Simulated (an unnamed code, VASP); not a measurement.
# CuCl (Nantokite): VASP beside the unnamed code, part 2 of 3

One calculation is typed for both programs; each brings its own data sets. How far apart do they land? The cell is taken from a series of runs on this material, whose earlier steps may have relaxed, scaled, displaced or heated it; both programs get it as it stands.

VASP 6.6.1 and the unnamed code.

So far: The structure; the unnamed code: zone-centre phonons, PBE.

## Step 3: VASP: zone-centre phonons, PBE

Level of this step: PBE, no spin polarisation; plane waves and PAW (Cu, Cl) (VASP).

The same cell, functional and mesh now go to VASP, with its own data sets.

Lines of VASP's logs that name or quote its potential files are left out.

INCAR

```
SYSTEM = CuCl
PREC = Accurate
ENCUT = 600
EDIFF = 1E-08
NELM = 120
ISMEAR = 0
SIGMA = 0.01
LREAL = .FALSE.
ALGO = Normal
GGA = PE
NBANDS = 15
LASPH = .TRUE.
LORBIT = 11
LWAVE = .FALSE.
LCHARG = .FALSE.
ISIF = 2
IBRION = 8
LEPSILON = .TRUE.
GGA_COMPAT = .FALSE.
EFERMI = MIDGAP
KPAR = 2
```

POSCAR

```
CuCl
1.0
    0.0000000000      2.7028500000      2.7028500000
    2.7028500000      0.0000000000      2.7028500000
    2.7028500000      2.7028500000      0.0000000000
Cu Cl
1 1
Direct
    0.0000000000      0.0000000000      0.0000000000
    0.2500000000      0.2500000000      0.2500000000
```

KPOINTS

```
Automatic mesh
0
Gamma
12 12 12
0 0 0
```

The projector-augmented-wave data sets are Cu and Cl (PBE family, release 64).

Run with:

```bash
$ mpirun -np 2 vasp_std
```

What it wrote:

```text
[banner, memory and clock lines left out]
running    2 mpi-ranks, on    1 nodes
 distrk:  each k-point on    1 cores,    2 groups
 distr:  one band on    1 cores,    1 groups

 POSCAR found type information on POSCAR CuCl
 POSCAR found :  2 types and       2 ions
 LDA part: xc-table for (Slater+PW92), standard interpolation
 POSCAR, INCAR and KPOINTS ok, starting setup
 FFT: planning ... GRIDC
 FFT: planning ... GRID_SOFT
 FFT: planning ... GRID
 WAVECAR not read
 entering main loop
       N       E                     dE             d eps       ncg     rms          rms(c)
DAV:   1     0.125378531209E+03    0.12538E+03   -0.92976E+03  2160   0.164E+03
DAV:   2     0.495692844644E+01   -0.12042E+03   -0.11079E+03  2286   0.295E+02
DAV:   3    -0.623887552254E+01   -0.11196E+02   -0.10990E+02  2833   0.925E+01
DAV:   4    -0.654110625987E+01   -0.30223E+00   -0.30190E+00  2555   0.145E+01
DAV:   5    -0.655207214588E+01   -0.10966E-01   -0.10965E-01  3148   0.307E+00    0.527E+00
DAV:   6    -0.641848393309E+01    0.13359E+00   -0.14916E+00  2657   0.342E+01    0.315E+00
DAV:   7    -0.634382446536E+01    0.74659E-01   -0.47054E-01  2426   0.188E+01    0.188E+00
DAV:   8    -0.634211234573E+01    0.17121E-02   -0.13042E-02  3440   0.124E+00    0.686E-01
DAV:   9    -0.634197906009E+01    0.13329E-03   -0.33052E-03  2869   0.156E+00    0.670E-02
DAV:  10    -0.634202448375E+01   -0.45424E-04   -0.46153E-04  3472   0.445E-01    0.354E-02
DAV:  11    -0.634207885684E+01   -0.54373E-04   -0.10170E-04  2985   0.129E-01    0.172E-02
DAV:  12    -0.634207653516E+01    0.23217E-05   -0.53642E-06  3387   0.340E-02    0.908E-03
DAV:  13    -0.634207664942E+01   -0.11427E-06   -0.22506E-06  3253   0.255E-02    0.331E-03
DAV:  14    -0.634207671889E+01   -0.69470E-07   -0.20290E-07  3540   0.779E-03    0.241E-03
DAV:  15    -0.634207666166E+01    0.57236E-07   -0.29589E-08  2818   0.408E-03    0.109E-03
DAV:  16    -0.634207662550E+01    0.36157E-07   -0.12281E-08  2122   0.207E-03    0.170E-04
DAV:  17    -0.634207662504E+01    0.45679E-09   -0.53267E-09  1451   0.619E-04
   1 F= -.63420766E+01 E0= -.63420766E+01  d E =0.000000E+00
 Linear response reoptimize wavefunctions to high precision
DAV:   1    -0.634207662752E+01   -0.24716E-08   -0.13007E-09  2013   0.474E-04
DAV:   2    -0.634207662753E+01   -0.95497E-11   -0.12755E-10  1339   0.866E-05
 Linear response G [H, r] |phi>, progress :
  Direction:   1
       N       E                     dE             d eps       ncg     rms
RMM:   1    -0.513539455944E+02   -0.51354E+02    0.74407E+00  3206   0.233E+02
RMM:   2    -0.539440750002E+02   -0.25901E+01   -0.13243E+01  3622   0.489E+01
RMM:   3    -0.555863331362E+02   -0.16423E+01   -0.49045E+00  3910   0.168E+01
RMM:   4    -0.556920826689E+02   -0.10575E+00   -0.28980E-01  3844   0.417E+00
RMM:   5    -0.556994453868E+02   -0.73627E-02   -0.21165E-02  3902   0.110E+00
RMM:   6    -0.556997347060E+02   -0.28932E-03   -0.38974E-04  3863   0.346E-01
RMM:   7    -0.556999504057E+02   -0.21570E-03   -0.11867E-04  3950   0.114E-01
RMM:   8    -0.556999741598E+02   -0.23754E-04   -0.47448E-05  3894   0.371E-02
RMM:   9    -0.556999714373E+02    0.27224E-05    0.14898E-05  3969   0.124E-02
RMM:  10    -0.556999735873E+02   -0.21500E-05   -0.18210E-06  3971   0.461E-03
RMM:  11    -0.556999724250E+02    0.11623E-05    0.10378E-05  3914   0.185E-03
RMM:  12    -0.556999714875E+02    0.93756E-06    0.19857E-05  3718   0.905E-04
RMM:  13    -0.556999731285E+02   -0.16410E-05    0.34523E-06  3361   0.596E-04
RMM:  14    -0.556999736274E+02   -0.49890E-06   -0.15308E-06  2867   0.478E-04
RMM:  15    -0.556999724245E+02    0.12029E-05    0.10501E-05  2400   0.463E-04
RMM:  16    -0.556999741905E+02   -0.17660E-05   -0.71626E-06  2209   0.449E-04
RMM:  17    -0.556999736288E+02    0.56172E-06   -0.15427E-06  2122   0.465E-04
 Linear response G [H, r] |phi>, progress :
  Direction:   2
       N       E                     dE             d eps       ncg     rms
RMM:   1    -0.497223771476E+02   -0.49722E+02    0.95584E+00  3248   0.233E+02
RMM:   2    -0.555831078874E+02   -0.58607E+01   -0.13241E+01  3607   0.468E+01
RMM:   3    -0.570558934107E+02   -0.14728E+01   -0.39927E+00  3860   0.157E+01
RMM:   4    -0.571548370777E+02   -0.98944E-01   -0.26431E-01  3838   0.411E+00
RMM:   5    -0.571635193536E+02   -0.86823E-02   -0.21712E-02  3919   0.117E+00
RMM:   6    -0.571639088857E+02   -0.38953E-03   -0.52002E-04  3842   0.369E-01
RMM:   7    -0.571641358398E+02   -0.22695E-03   -0.78058E-05  3983   0.119E-01
RMM:   8    -0.571641638753E+02   -0.28035E-04   -0.40429E-05  3877   0.360E-02
RMM:   9    -0.571641692297E+02   -0.53544E-05   -0.61175E-05  4002   0.116E-02
RMM:  10    -0.571641617303E+02    0.74994E-05    0.17891E-05  3956   0.427E-03
RMM:  11    -0.571641626910E+02   -0.96077E-06    0.87721E-06  3935   0.175E-03
RMM:  12    -0.571641683559E+02   -0.56649E-05   -0.47782E-05  3682   0.883E-04
[...]
RMM:   4    -0.571776815798E+00   -0.20575E-02   -0.22706E-03  3838   0.354E-01
RMM:   5    -0.571925288905E+00   -0.14847E-03   -0.24555E-04  3821   0.120E-01
RMM:   6    -0.571934467142E+00   -0.91782E-05   -0.34897E-05  3840   0.388E-02
RMM:   7    -0.571935522270E+00   -0.10551E-05   -0.32927E-06  3801   0.125E-02
RMM:   8    -0.571935631826E+00   -0.10956E-06   -0.53857E-07  3711   0.405E-03
[...]
Linear response to external field, progress :
  Direction:   2
       N       E                     dE             d eps       ncg     rms          rms(c)
RMM:   1    -0.205109465741E+00   -0.20511E+00   -0.49983E-02 10889   0.187E+01
RMM:   2    -0.476050205916E+00   -0.27094E+00    0.10152E-01 14507   0.281E+00    0.984E-01
RMM:   3    -0.477810656190E+00   -0.17605E-02   -0.81099E-03 13820   0.136E+00    0.547E-01
RMM:   4    -0.488515427279E+00   -0.10705E-01   -0.20198E-02 14283   0.100E+00    0.161E-01
RMM:   5    -0.496043085249E+00   -0.75277E-02   -0.20435E-03 14338   0.350E-01    0.772E-02
RMM:   6    -0.496397017662E+00   -0.35393E-03   -0.40846E-04 14652   0.156E-01    0.149E-02
RMM:   7    -0.496786212044E+00   -0.38919E-03   -0.66635E-05 15731   0.612E-02    0.477E-03
RMM:   8    -0.496913264054E+00   -0.12705E-03    0.32584E-05 13362   0.208E-02    0.223E-03
RMM:   9    -0.496933813995E+00   -0.20550E-04   -0.19660E-06 15030   0.905E-03    0.149E-03
RMM:  10    -0.496935047639E+00   -0.12336E-05   -0.25075E-06 14508   0.367E-03    0.447E-04
RMM:  11    -0.496947482363E+00   -0.12435E-04    0.31480E-06 14329   0.196E-03    0.748E-05
RMM:  12    -0.496946990591E+00    0.49177E-06   -0.47704E-07 15209   0.711E-04    0.377E-05
RMM:  13    -0.496947340852E+00   -0.35026E-06   -0.76805E-08 13871   0.249E-04    0.202E-05
RMM:  14    -0.496947021917E+00    0.31893E-06    0.43541E-08 12331   0.114E-04    0.746E-06
 change of polarisation eV/A/(eV/A) component  2 :     0.111     0.943     0.039
 dielectric tensor                  component  2 :     0.508     5.320     0.179
 Linear response to external field, progress :
  Direction:   3
       N       E                     dE             d eps       ncg     rms          rms(c)
RMM:   1    -0.205620566844E+00   -0.20562E+00   -0.55095E-02 10890   0.187E+01
RMM:   2    -0.476033414956E+00   -0.27041E+00    0.10175E-01 14514   0.281E+00    0.984E-01
RMM:   3    -0.477809815065E+00   -0.17764E-02   -0.81053E-03 13821   0.136E+00    0.547E-01
RMM:   4    -0.488512623247E+00   -0.10703E-01   -0.20176E-02 14278   0.100E+00    0.161E-01
RMM:   5    -0.496047036317E+00   -0.75344E-02   -0.20586E-03 14347   0.350E-01    0.772E-02
RMM:   6    -0.496396201975E+00   -0.34917E-03   -0.40437E-04 14656   0.156E-01    0.148E-02
RMM:   7    -0.496789055286E+00   -0.39285E-03   -0.65903E-05 15744   0.609E-02    0.467E-03
RMM:   8    -0.496914315953E+00   -0.12526E-03    0.31198E-05 13395   0.203E-02    0.221E-03
RMM:   9    -0.496933962312E+00   -0.19646E-04   -0.17585E-06 15014   0.890E-03    0.148E-03
RMM:  10    -0.496935202767E+00   -0.12405E-05   -0.21807E-06 14644   0.354E-03    0.422E-04
RMM:  11    -0.496947740892E+00   -0.12538E-04    0.27887E-06 14438   0.181E-03    0.790E-05
RMM:  12    -0.496947036723E+00    0.70417E-06   -0.36854E-07 15255   0.646E-04    0.377E-05
RMM:  13    -0.496947344792E+00   -0.30807E-06   -0.74083E-08 13636   0.231E-04    0.185E-05
RMM:  14    -0.496947041629E+00    0.30316E-06    0.27385E-08 12374   0.109E-04    0.651E-06
 change of polarisation eV/A/(eV/A) component  3 :     0.088     0.094     0.943
 dielectric tensor                  component  3 :     0.402     0.432     5.320
 Linear response DOF=           2
 Linear response progress:
  Degree of freedom:   1/  2
       N       E                     dE             d eps       ncg     rms          rms(c)
RMM:   1    -0.247117281659E+00   -0.24712E+00   -0.15464E-01 11573   0.663E+00
RMM:   2    -0.246894587114E+00    0.22269E-03   -0.85898E-03 12218   0.106E+00    0.583E-02
RMM:   3    -0.247243458330E+00   -0.34887E-03   -0.12128E-03 13679   0.267E-01    0.344E-02
RMM:   4    -0.247402361880E+00   -0.15890E-03   -0.60617E-05 14465   0.613E-02    0.132E-02
RMM:   5    -0.247508666188E+00   -0.10630E-03   -0.64423E-06 14536   0.213E-02    0.992E-04
RMM:   6    -0.247510172472E+00   -0.15063E-05   -0.65479E-07 14571   0.551E-03    0.786E-04
RMM:   7    -0.247510064482E+00    0.10799E-06   -0.94585E-08 14435   0.231E-03    0.168E-04
RMM:   8    -0.247510859899E+00   -0.79542E-06   -0.12424E-08 14636   0.787E-04    0.694E-05
RMM:   9    -0.247511095437E+00   -0.23554E-06   -0.53337E-09 14565   0.290E-04    0.160E-05
RMM:  10    -0.247511155588E+00   -0.60151E-07    0.63544E-10 14767   0.112E-04    0.478E-06
RMM:  11    -0.247511186596E+00   -0.31008E-07   -0.17565E-11 14361   0.491E-05    0.416E-06
RMM:  12    -0.247511187182E+00   -0.58662E-09   -0.40244E-11 14680   0.294E-05    0.600E-07
 first order change of Fermi-energy  -0.33923E+00
 force on displaced ion       1 direction 1 :  -1.658  -0.000  -0.000
 Born effective charge ion    1 direction 1 :   1.141   0.000   0.000
 Linear response progress:
  Degree of freedom:   2/  2
       N       E                     dE             d eps       ncg     rms          rms(c)
RMM:   1    -0.192269002931E+00   -0.19227E+00    0.33513E-02 20909   0.342E+00
RMM:   2    -0.188548510073E+00    0.37205E-02   -0.76323E-03 13458   0.106E+00    0.106E-01
RMM:   3    -0.189202611610E+00   -0.65410E-03   -0.24123E-03 14656   0.372E-01    0.474E-02
RMM:   4    -0.189631536115E+00   -0.42892E-03   -0.14031E-04 14762   0.102E-01    0.170E-02
RMM:   5    -0.189859000242E+00   -0.22746E-03   -0.15669E-05 14939   0.351E-02    0.679E-03
RMM:   6    -0.189837344189E+00    0.21656E-04   -0.21700E-06 14674   0.107E-02    0.188E-03
RMM:   7    -0.189846606980E+00   -0.92628E-05   -0.91189E-08 14940   0.355E-03    0.970E-04
RMM:   8    -0.189851379444E+00   -0.47725E-05   -0.23089E-08 14323   0.124E-03    0.480E-04
RMM:   9    -0.189854765007E+00   -0.33856E-05   -0.83938E-09 13423   0.711E-04    0.982E-05
RMM:  10    -0.189856058405E+00   -0.12934E-05   -0.23818E-09 14931   0.375E-04    0.151E-04
RMM:  11    -0.189854788287E+00    0.12701E-05    0.41411E-09 14131   0.183E-04    0.162E-05
RMM:  12    -0.189854583126E+00    0.20516E-06    0.11985E-09 15557   0.744E-05    0.106E-05
RMM:  13    -0.189854661363E+00   -0.78236E-07    0.13024E-09 15473   0.306E-05    0.199E-06
RMM:  14    -0.189854650879E+00    0.10483E-07    0.13519E-09 15663   0.181E-05    0.144E-06
RMM:  15    -0.189854668261E+00   -0.17382E-07    0.11941E-09 14439   0.151E-05    0.339E-07
RMM:  16    -0.189854672715E+00   -0.44540E-08    0.11566E-09 11739   0.136E-05    0.125E-07
 first order change of Fermi-energy   0.33933E+00
 force on displaced ion       2 direction 1 :  -1.635   0.000   0.000
 Born effective charge ion    2 direction 1 :  -1.141   0.000   0.000
 Born effective charges drift removed
 Linear response finished
```

(Part 2 of 3 ends here.)

[Lines on the potential files, build, host, timing and source positions are cut from VASP's logs without a mark.]

[Logs are printed without paths, hosts, clocks, repeated set-up lines and the standing remarks that a program may print on its own settings, such as how far it seeks lower states.]

[Hosts, paths, dates, database ids (printed as entryN), source tags and the programs' standing remarks are cut or masked in the printed files.]

[VASP runs that did not converge can be left out without a line of their own.]
